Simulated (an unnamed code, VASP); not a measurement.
## Ga13O20 (amorphous Ga2O3): VASP beside the unnamed code

Aim: how closely do two programs agree when they are given the same cell, functional and k mesh? Of the first pair: The structure shown is the start of the unnamed-code relaxation below; VASP solves that cell, so the two are compared at the walk's first step.

Main program and level: unnamed code; plane waves, with VASP 6.6.1 beside it; RPBE.

## Step 1: The structure

The cell holds 99 atoms: 39 Ga and 60 O. Its edges and angles: a = 10.056 Å, b = 10.056 Å, c = 10.056 Å, α = 90.0°, β = 90.0°, γ = 90.0°. It derives from Ga2O3 (amorphous Ga2O3). As first built, before any earlier steps moved the atoms or strained the cell (in the runner's words): 100 atoms (40 Fe, 60 O) placed at random at 4.44 g/cm^3, melted at 5000 K for 10 ps at fixed volume with the Morse and Coulomb pair potential with partial charges (Pedone, Malavasi, Menziani, Cormack and Segre, J. Phys. Chem. B 110, 11780 (2006)). Quenched from 5000 K to 300 K at 200 K/ps and fixed volume, held 10 ps at zero pressure, then minimised at fixed cell. Then Fe was replaced by Ga and the cell scaled by 1.003 (the potential has no terms for the new elements, so the cell is a start for a DFT relaxation). Nearest the centre at fractional (0.280, 0.513, 0.207): O99 at 1.87 Å, O54 at 1.92 Å, O49 at 1.98 Å, O40 at 2.00 Å, O69 at 2.09 Å, O62 at 2.17 Å, Ga17 at 2.83 Å, Ga8 at 2.99 Å.

## Step 2: unnamed code: relaxation, RPBE

The unnamed code runs on its default PAW (the set named soft_2) files.

The two programs are compared at the cell with which this relaxation starts, whose forces are those of its first step.

File input.yaml:

```yaml
crystal:
  lattice:
    - [10.05578, 0.0, 0.0]
    - [0.0, 10.05578, 0.0]
    - [0.0, 0.0, 10.05578]
  atoms:
    - { symbol: Ga, position: [0.55825, 0.07281, 0.02819] }
    - { symbol: Ga, position: [0.79408, 0.87732, 0.62891] }
[... 1 atom line left out ...]
    - { symbol: Ga, position: [0.53988, 0.45832, 0.06332] }
[... 3 atom lines left out ...]
    - { symbol: Ga, position: [0.2939, 0.72729, 0.41258] }
    - { symbol: Ga, position: [0.99279, 0.52097, 0.01035] }
    - { symbol: Ga, position: [0.17813, 0.81545, 0.13431] }
[... 6 atom lines left out ...]
    - { symbol: Ga, position: [0.02469, 0.54816, 0.32101] }
    - { symbol: Ga, position: [0.5754, 0.6802, 0.41117] }
[... 3 atom lines left out ...]
    - { symbol: Ga, position: [0.25318, 0.60725, 0.91451] }
    - { symbol: Ga, position: [0.09562, 0.24157, 0.14499] }
[... 1 atom line left out ...]
    - { symbol: Ga, position: [0.00961, 0.82861, 0.40322] }
    - { symbol: Ga, position: [0.30076, 0.45251, 0.51404] }
[... 4 atom lines left out ...]
    - { symbol: Ga, position: [0.46056, 0.7826, 0.12339] }
[... 1 atom line left out ...]
    - { symbol: Ga, position: [0.0689, 0.28893, 0.43762] }
    - { symbol: Ga, position: [0.41085, 0.23392, 0.2743] }
    - { symbol: Ga, position: [0.18527, 0.3297, 0.85956] }
[... 4 atom lines left out ...]
    - { symbol: O, position: [0.13196, 0.42727, 0.10639], spin: 0.6 }
    - { symbol: O, position: [0.07978, 0.9346, 0.2561] }
    - { symbol: O, position: [0.17062, 0.17763, 0.98] }
[... 1 atom line left out ...]
    - { symbol: O, position: [0.97713, 0.21581, 0.29118] }
    - { symbol: O, position: [0.69737, 0.55979, 0.33402] }
    - { symbol: O, position: [0.93695, 0.2513, 0.02781] }
[... 2 atom lines left out ...]
    - { symbol: O, position: [0.18481, 0.42523, 0.3563], spin: 0.6 }
    - { symbol: O, position: [0.51604, 0.09973, 0.20476] }
[... 3 atom lines left out ...]
    - { symbol: O, position: [0.32933, 0.64852, 0.08211], spin: 0.6 }
    - { symbol: O, position: [0.90709, 0.42906, 0.41441] }
[... 3 atom lines left out ...]
    - { symbol: O, position: [0.33279, 0.72896, 0.80031] }
    - { symbol: O, position: [0.46492, 0.76541, 0.54612] }
    - { symbol: O, position: [0.33833, 0.43464, 0.91629] }
    - { symbol: O, position: [0.40888, 0.58254, 0.36644], spin: 0.6 }
    - { symbol: O, position: [0.28581, 0.90502, 0.01479] }
[... 1 atom line left out ...]
    - { symbol: O, position: [0.99231, 0.65722, 0.47874] }
    - { symbol: O, position: [0.24305, 0.16295, 0.24759] }
[... 2 atom lines left out ...]
    - { symbol: O, position: [0.15876, 0.66791, 0.27238], spin: 0.6 }
[... 6 atom lines left out ...]
    - { symbol: O, position: [0.07761, 0.69937, 0.00539] }
    - { symbol: O, position: [0.19041, 0.86719, 0.49216] }
    - { symbol: O, position: [0.11287, 0.40115, 0.59149] }
[... 1 atom line left out ...]
    - { symbol: O, position: [0.58875, 0.80988, 0.27349] }
[... 1 atom line left out ...]
    - { symbol: O, position: [0.24642, 0.62411, 0.57003] }
    - { symbol: O, position: [0.58936, 0.63149, 0.08977] }
    - { symbol: O, position: [0.10406, 0.50347, 0.84169] }
    - { symbol: O, position: [0.67897, 0.34591, 0.1342] }
    - { symbol: O, position: [0.33277, 0.85068, 0.26461] }
[... 1 atom line left out ...]
    - { symbol: O, position: [0.41117, 0.29821, 0.45567] }
[... 2 atom lines left out ...]
    - { symbol: O, position: [0.59405, 0.3955, 0.89595] }
[... 2 atom lines left out ...]
    - { symbol: O, position: [0.8993, 0.52972, 0.17872] }
[... 4 atom lines left out ...]
    - { symbol: O, position: [0.41292, 0.38617, 0.17493], spin: 0.6 }
magnetization:
  spin_polarized: true
kpoints:
  mp_grid: { grid: [1, 1, 1] }
hamiltonian:
  xc: rpbe
scf:
  occupations: { method: fermi_dirac, width: 0.025 }
  lower_state_search: "off"
output:
  forces: true
  eigenvalues: true
relax:
  f_tol: 0.05
  max_steps: 90
```

Started as:

```console
$ dft run input.yaml --threads 4 --pin off --max-ram 8192MiB --backend cpu --events-out ev --progress --plain --runs-dir out
```

Numbers of over 12 decimals in the logs are rounded to 6 here.

Log:

```text
Engine: dft, aarch64-unknown-linux-gnu
Pseudopotentials: kind: paw
Pseudopotential: Ga, paw, valence charge 13, recommended cutoff 420 eV (normal), Ga.paw
Pseudopotential: O, paw, valence charge 6, recommended cutoff 420 eV (normal), O.paw
Functional definition: RPBE
  parameter kappa = 0.804
  parameter beta = 0.066725
  exchange = rpbe_x(kappa = kappa, mu = beta*pi^2/3)
  correlation = pbe_c(beta = beta)
Crystal: 99 atoms, lattice volume = 1016.828 Å³
Basis set: ecut = 420 eV, 19933 PW (Γ), exchange–correlation on 144×144×144 points (8 copies of the dense FFT grid, shifted against one another)
Bands: 535, of which v1, the nominal top of the filled ones, is band 434 counted from 1 (433 counted from 0)
Symmetry: 1 space group operations
Space group: P1 (ITA 1), of the structure as read, at distance tolerance 1.0e-4 Å
Magnetic group: BNS 1.1 (UNI 1), of the structure as read, at distance tolerance 1.0e-4 Å
k-points: 1
Non-local potential: Ga, projectors of the file, l = 0: 2, l = 1: 2, l = 2: 3, l = 3: 1
Non-local potential: O, projectors of the file, l = 0: 2, l = 1: 2, l = 2: 1
PAW form: soft (Blöchl's): semilocal exchange-correlation on the pseudo side does not see the compensation charge
PAW frozen core: Ga, regenerated for the run's functional, and the local potential with it (the file was generated under x = pbe(κ = 0.804, μ = 0.219515), c = pbe(β = 0.066725))
PAW frozen core: O, regenerated for the run's functional, and the local potential with it (the file was generated under x = pbe(κ = 0.804, μ = 0.219515), c = pbe(β = 0.066725))
PAW one-centre angular grid: Ga, 590 points (default); XC on 64 Gauss nodes
PAW one-centre angular grid: O, 110 points (default); XC on 64 Gauss nodes
Initial density: superposition of atomic densities (chi_scale 0.1, normalization cell, long waves kept (reshape's long-wave potential 0.45 eV rms))
Starting moments: Σ|m| = 3.6 μB on 6 of 99 sites
Initial wavefunctions: pseudopotential atomic-orbital guess
Functional: x = rpbe, c = pbe(β = 0.066725)
SCF iter   1: F=—  HF=-181933.689660 eV  |F-HF|=—  |Δ(HF+E_count)|=         —  Δρ=6.08e-2 (↑5.83e-2 ↓6.08e-2)  dr2=8.35e1  dr2_m=1.20e0  M=3.000 μB ∫|m|=3.432 μB  β_m=0.30  ethr=3.10e-3  ⟨swp⟩=6.0  Hψ=3734  notcnv=0
preconditioner: auto → Kerker (q_TF=auto, 2.657 Å⁻¹)  [metal: Δε(μ)=0.018 eV  Ē_g=18.729 eV  σ=0.025 eV  W_gap=0.18  n_scr=340 (ndim 8)  ℏωp=34.3 eV  f_vac=0.005  D(μ)=19.48/eV (n_scr^D=92)]
spin=Collinear: Kerker preconditioning applied to the charge; magnetization (m = ρ↑ − ρ↓) channel mixes plain (no charge-response kernel on spin).
SCF iter   2: F=—  HF=-181920.478824 eV  |F-HF|=—  |Δ(HF+E_count)|=    1.32e1  Δρ=4.19e-2 (↑3.92e-2 ↓4.19e-2)  dr2=3.94e1  dr2_m=6.72e-1  M=3.000 μB ∫|m|=3.354 μB  β_m=0.30  ethr=3.10e-3  ⟨swp⟩=3.0  Hψ=2074  notcnv=0  defer=186
SCF iter   3: F=—  HF=-181913.899703 eV  |F-HF|=—  |Δ(HF+E_count)|=    6.58e0  Δρ=3.35e-2 (↑2.19e-2 ↓3.35e-2)  dr2=2.74e1  dr2_m=1.30e0  M=2.999 μB ∫|m|=3.442 μB  β_m=0.30  ethr=3.10e-3  ⟨swp⟩=2.0  Hψ=1998  notcnv=0  defer=186
SCF iter   4: F=—  HF=-181910.166417 eV  |F-HF|=—  |Δ(HF+E_count)|=    3.73e0  Δρ=1.50e-2 (↑1.02e-2 ↓1.50e-2)  dr2=7.45e0  dr2_m=2.28e-1  M=3.000 μB ∫|m|=3.314 μB  β_m=0.30  ethr=3.10e-3  ⟨swp⟩=2.0  Hψ=900  notcnv=0  defer=186
SCF iter   5: F=—  HF=-181910.035095 eV  |F-HF|=—  |Δ(HF+E_count)|=   1.31e-1  Δρ=2.50e-2 (↑5.93e-3 ↓2.50e-2)  dr2=1.17e1  dr2_m=1.31e0  M=2.989 μB ∫|m|=3.396 μB  β_m=0.30  ethr=8.59e-4  ⟨swp⟩=2.5  Hψ=1832  notcnv=0  defer=186
SCF iter   6: F=—  HF=-181909.927619 eV  |F-HF|=—  |Δ(HF+E_count)|=   1.07e-1  Δρ=1.81e-2 (↑5.39e-3 ↓1.81e-2)  dr2=7.47e0  dr2_m=5.78e-1  M=3.000 μB ∫|m|=3.364 μB  β_m=0.30  ethr=8.59e-4  ⟨swp⟩=2.0  Hψ=1082  notcnv=0  defer=186
SCF iter   7: F=—  HF=-181909.938851 eV  |F-HF|=—  |Δ(HF+E_count)|=   1.12e-2  Δρ=1.12e-2 (↑4.24e-3 ↓1.12e-2)  dr2=2.29e0  dr2_m=2.85e-1  M=3.000 μB ∫|m|=3.320 μB  β_m=0.30  ethr=8.59e-4  ⟨swp⟩=2.0  Hψ=1452  notcnv=0  defer=186
SCF iter   8: F=—  HF=-181909.967258 eV  |F-HF|=—  |Δ(HF+E_count)|=   2.84e-2  Δρ=1.00e-2 (↑3.41e-3 ↓1.00e-2)  dr2=2.28e0  dr2_m=1.96e-1  M=3.000 μB ∫|m|=3.319 μB  β_m=0.30  ethr=2.64e-4  ⟨swp⟩=2.0  Hψ=915  notcnv=0  defer=186
Mixer restart at iter 8: flushing history
spin-set hold released at iteration 8 (site moments contracting): the magnetisation degrees of freedom join the quasi-Newton model from the next iteration; the mixer history was flushed
SCF iter   9: F=—  HF=-181909.918796 eV  |F-HF|=—  |Δ(HF+E_count)|=   4.85e-2  Δρ=6.89e-3 (↑2.69e-3 ↓6.89e-3)  dr2=1.07e0  dr2_m=9.62e-2  M=3.000 μB ∫|m|=3.329 μB  β_m=0.29  ethr=2.63e-4  ⟨swp⟩=2.0  Hψ=1658  notcnv=0  defer=186
[...]
--- Relaxed structure (11 steps of the walk, 9 accepted, 0 SCFs on fresh bases) ---
  F+E_penalty+E_count = -181911.85740007 eV   max|allowed force component| = 3.544e-2 eV/Å
  atoms:
    - { symbol: Ga, position: [0.550655, 0.070550, 0.034762] }
    - { symbol: Ga, position: [0.797143, 0.877624, 0.628723] }
    - { symbol: Ga, position: [0.922859, 0.336881, 0.678378] }
    - { symbol: Ga, position: [0.532364, 0.458030, 0.065574] }
    - { symbol: Ga, position: [0.717877, 0.507893, 0.782567] }
    - { symbol: Ga, position: [0.990003, 0.103555, 0.895854] }
    - { symbol: Ga, position: [0.451455, 0.321051, 0.809726] }
    - { symbol: Ga, position: [0.297082, 0.725238, 0.402486] }
    - { symbol: Ga, position: [0.993565, 0.519810, 0.009598] }
    - { symbol: Ga, position: [0.183511, 0.811339, 0.134782] }
    - { symbol: Ga, position: [0.515925, 0.943303, 0.596422] }
    - { symbol: Ga, position: [0.697606, 0.116501, 0.763357] }
    - { symbol: Ga, position: [0.766931, 0.302496, 0.976776] }
    - { symbol: Ga, position: [0.780761, 0.384967, 0.284976] }
    - { symbol: Ga, position: [0.832228, 0.113283, 0.401908] }
    - { symbol: Ga, position: [0.031414, 0.065922, 0.622764] }
    - { symbol: Ga, position: [0.037706, 0.545466, 0.320377] }
    - { symbol: Ga, position: [0.584640, 0.681030, 0.420933] }
    - { symbol: Ga, position: [0.346017, 0.156480, 0.585010] }
    - { symbol: Ga, position: [0.291834, 0.063624, 0.868644] }
    - { symbol: Ga, position: [0.973305, 0.798645, 0.881949] }
    - { symbol: Ga, position: [0.257988, 0.614289, 0.921521] }
    - { symbol: Ga, position: [0.084738, 0.224915, 0.141334] }
    - { symbol: Ga, position: [0.763142, 0.664400, 0.181276] }
[...]
- { symbol: Ga, position: [0.820240, 0.572273, 0.508244] }
    - { symbol: Ga, position: [0.069991, 0.284428, 0.432993] }
    - { symbol: Ga, position: [0.402175, 0.250763, 0.265208] }
    - { symbol: Ga, position: [0.181701, 0.336401, 0.887016] }
    - { symbol: Ga, position: [0.664369, 0.801463, 0.892336] }
    - { symbol: Ga, position: [0.595319, 0.994903, 0.329441] }
    - { symbol: Ga, position: [0.244854, 0.00770716, 0.349854] }
    - { symbol: Ga, position: [0.594369, 0.323754, 0.536531] }
    - { symbol: O, position: [0.120708, 0.398080, 0.068676] }
    - { symbol: O, position: [0.084343, 0.942541, 0.247479] }
    - { symbol: O, position: [0.167220, 0.159096, 0.979759] }
    - { symbol: O, position: [0.982777, 0.947004, -0.00507643] }
    - { symbol: O, position: [0.971577, 0.210455, 0.291582] }
    - { symbol: O, position: [0.705862, 0.559684, 0.337710] }
    - { symbol: O, position: [0.922902, 0.215257, 0.031903] }
    - { symbol: O, position: [0.362416, 0.988421, 0.697401] }
    - { symbol: O, position: [0.174117, 0.132421, 0.502913] }
    - { symbol: O, position: [0.179642, 0.421509, 0.356797] }
    - { symbol: O, position: [0.511187, 0.110174, 0.209234] }
    - { symbol: O, position: [0.543025, 0.198676, 0.667623] }
    - { symbol: O, position: [0.696249, 0.255431, 0.398671] }
    - { symbol: O, position: [0.593634, 0.647725, 0.810396] }
    - { symbol: O, position: [0.321716, 0.684604, 0.077946] }
    - { symbol: O, position: [0.913209, 0.425913, 0.415091] }
    - { symbol: O, position: [0.927505, 0.205983, 0.544952] }
    - { symbol: O, position: [0.040072, 0.252837, 0.785250] }
    - { symbol: O, position: [0.821665, 0.768771, 0.784620] }
    - { symbol: O, position: [0.329845, 0.735557, 0.798404] }
    - { symbol: O, position: [0.468250, 0.767563, 0.551754] }
    - { symbol: O, position: [0.350104, 0.441641, 0.932801] }
    - { symbol: O, position: [0.424394, 0.581592, 0.379991] }
    - { symbol: O, position: [0.262518, 0.926743, 0.000145943] }
[...]
- { symbol: O, position: [0.831397, 0.484560, 0.933894] }
    - { symbol: O, position: [0.731435, 0.734623, 0.529709] }
    - { symbol: O, position: [0.908063, 0.527163, 0.180340] }
    - { symbol: O, position: [0.663820, 0.484075, 0.591009] }
    - { symbol: O, position: [0.766763, 0.293959, 0.762472] }
    - { symbol: O, position: [0.422161, 0.458392, 0.665168] }
    - { symbol: O, position: [0.533651, 0.888854, 0.00359432] }
    - { symbol: O, position: [0.400203, 0.412977, 0.184358] }
```

Wall time 12 min (4 threads of Arm Neoverse V1, shared host); peak memory 2.9 GiB.

(Part 1 of 2 ends here.)

[Lines on the potential files, build, host, timing and source positions are cut from VASP's logs without a mark.]

[Logs are printed without paths, hosts, clocks, repeated set-up lines and the standing remarks that a program may print on its own settings, such as how far it seeks lower states.]

[Hosts, paths, dates, database ids (printed as entryN), source tags and the programs' standing remarks are cut or masked in the printed files.]

[VASP runs that did not converge can be left out without a line of their own.]
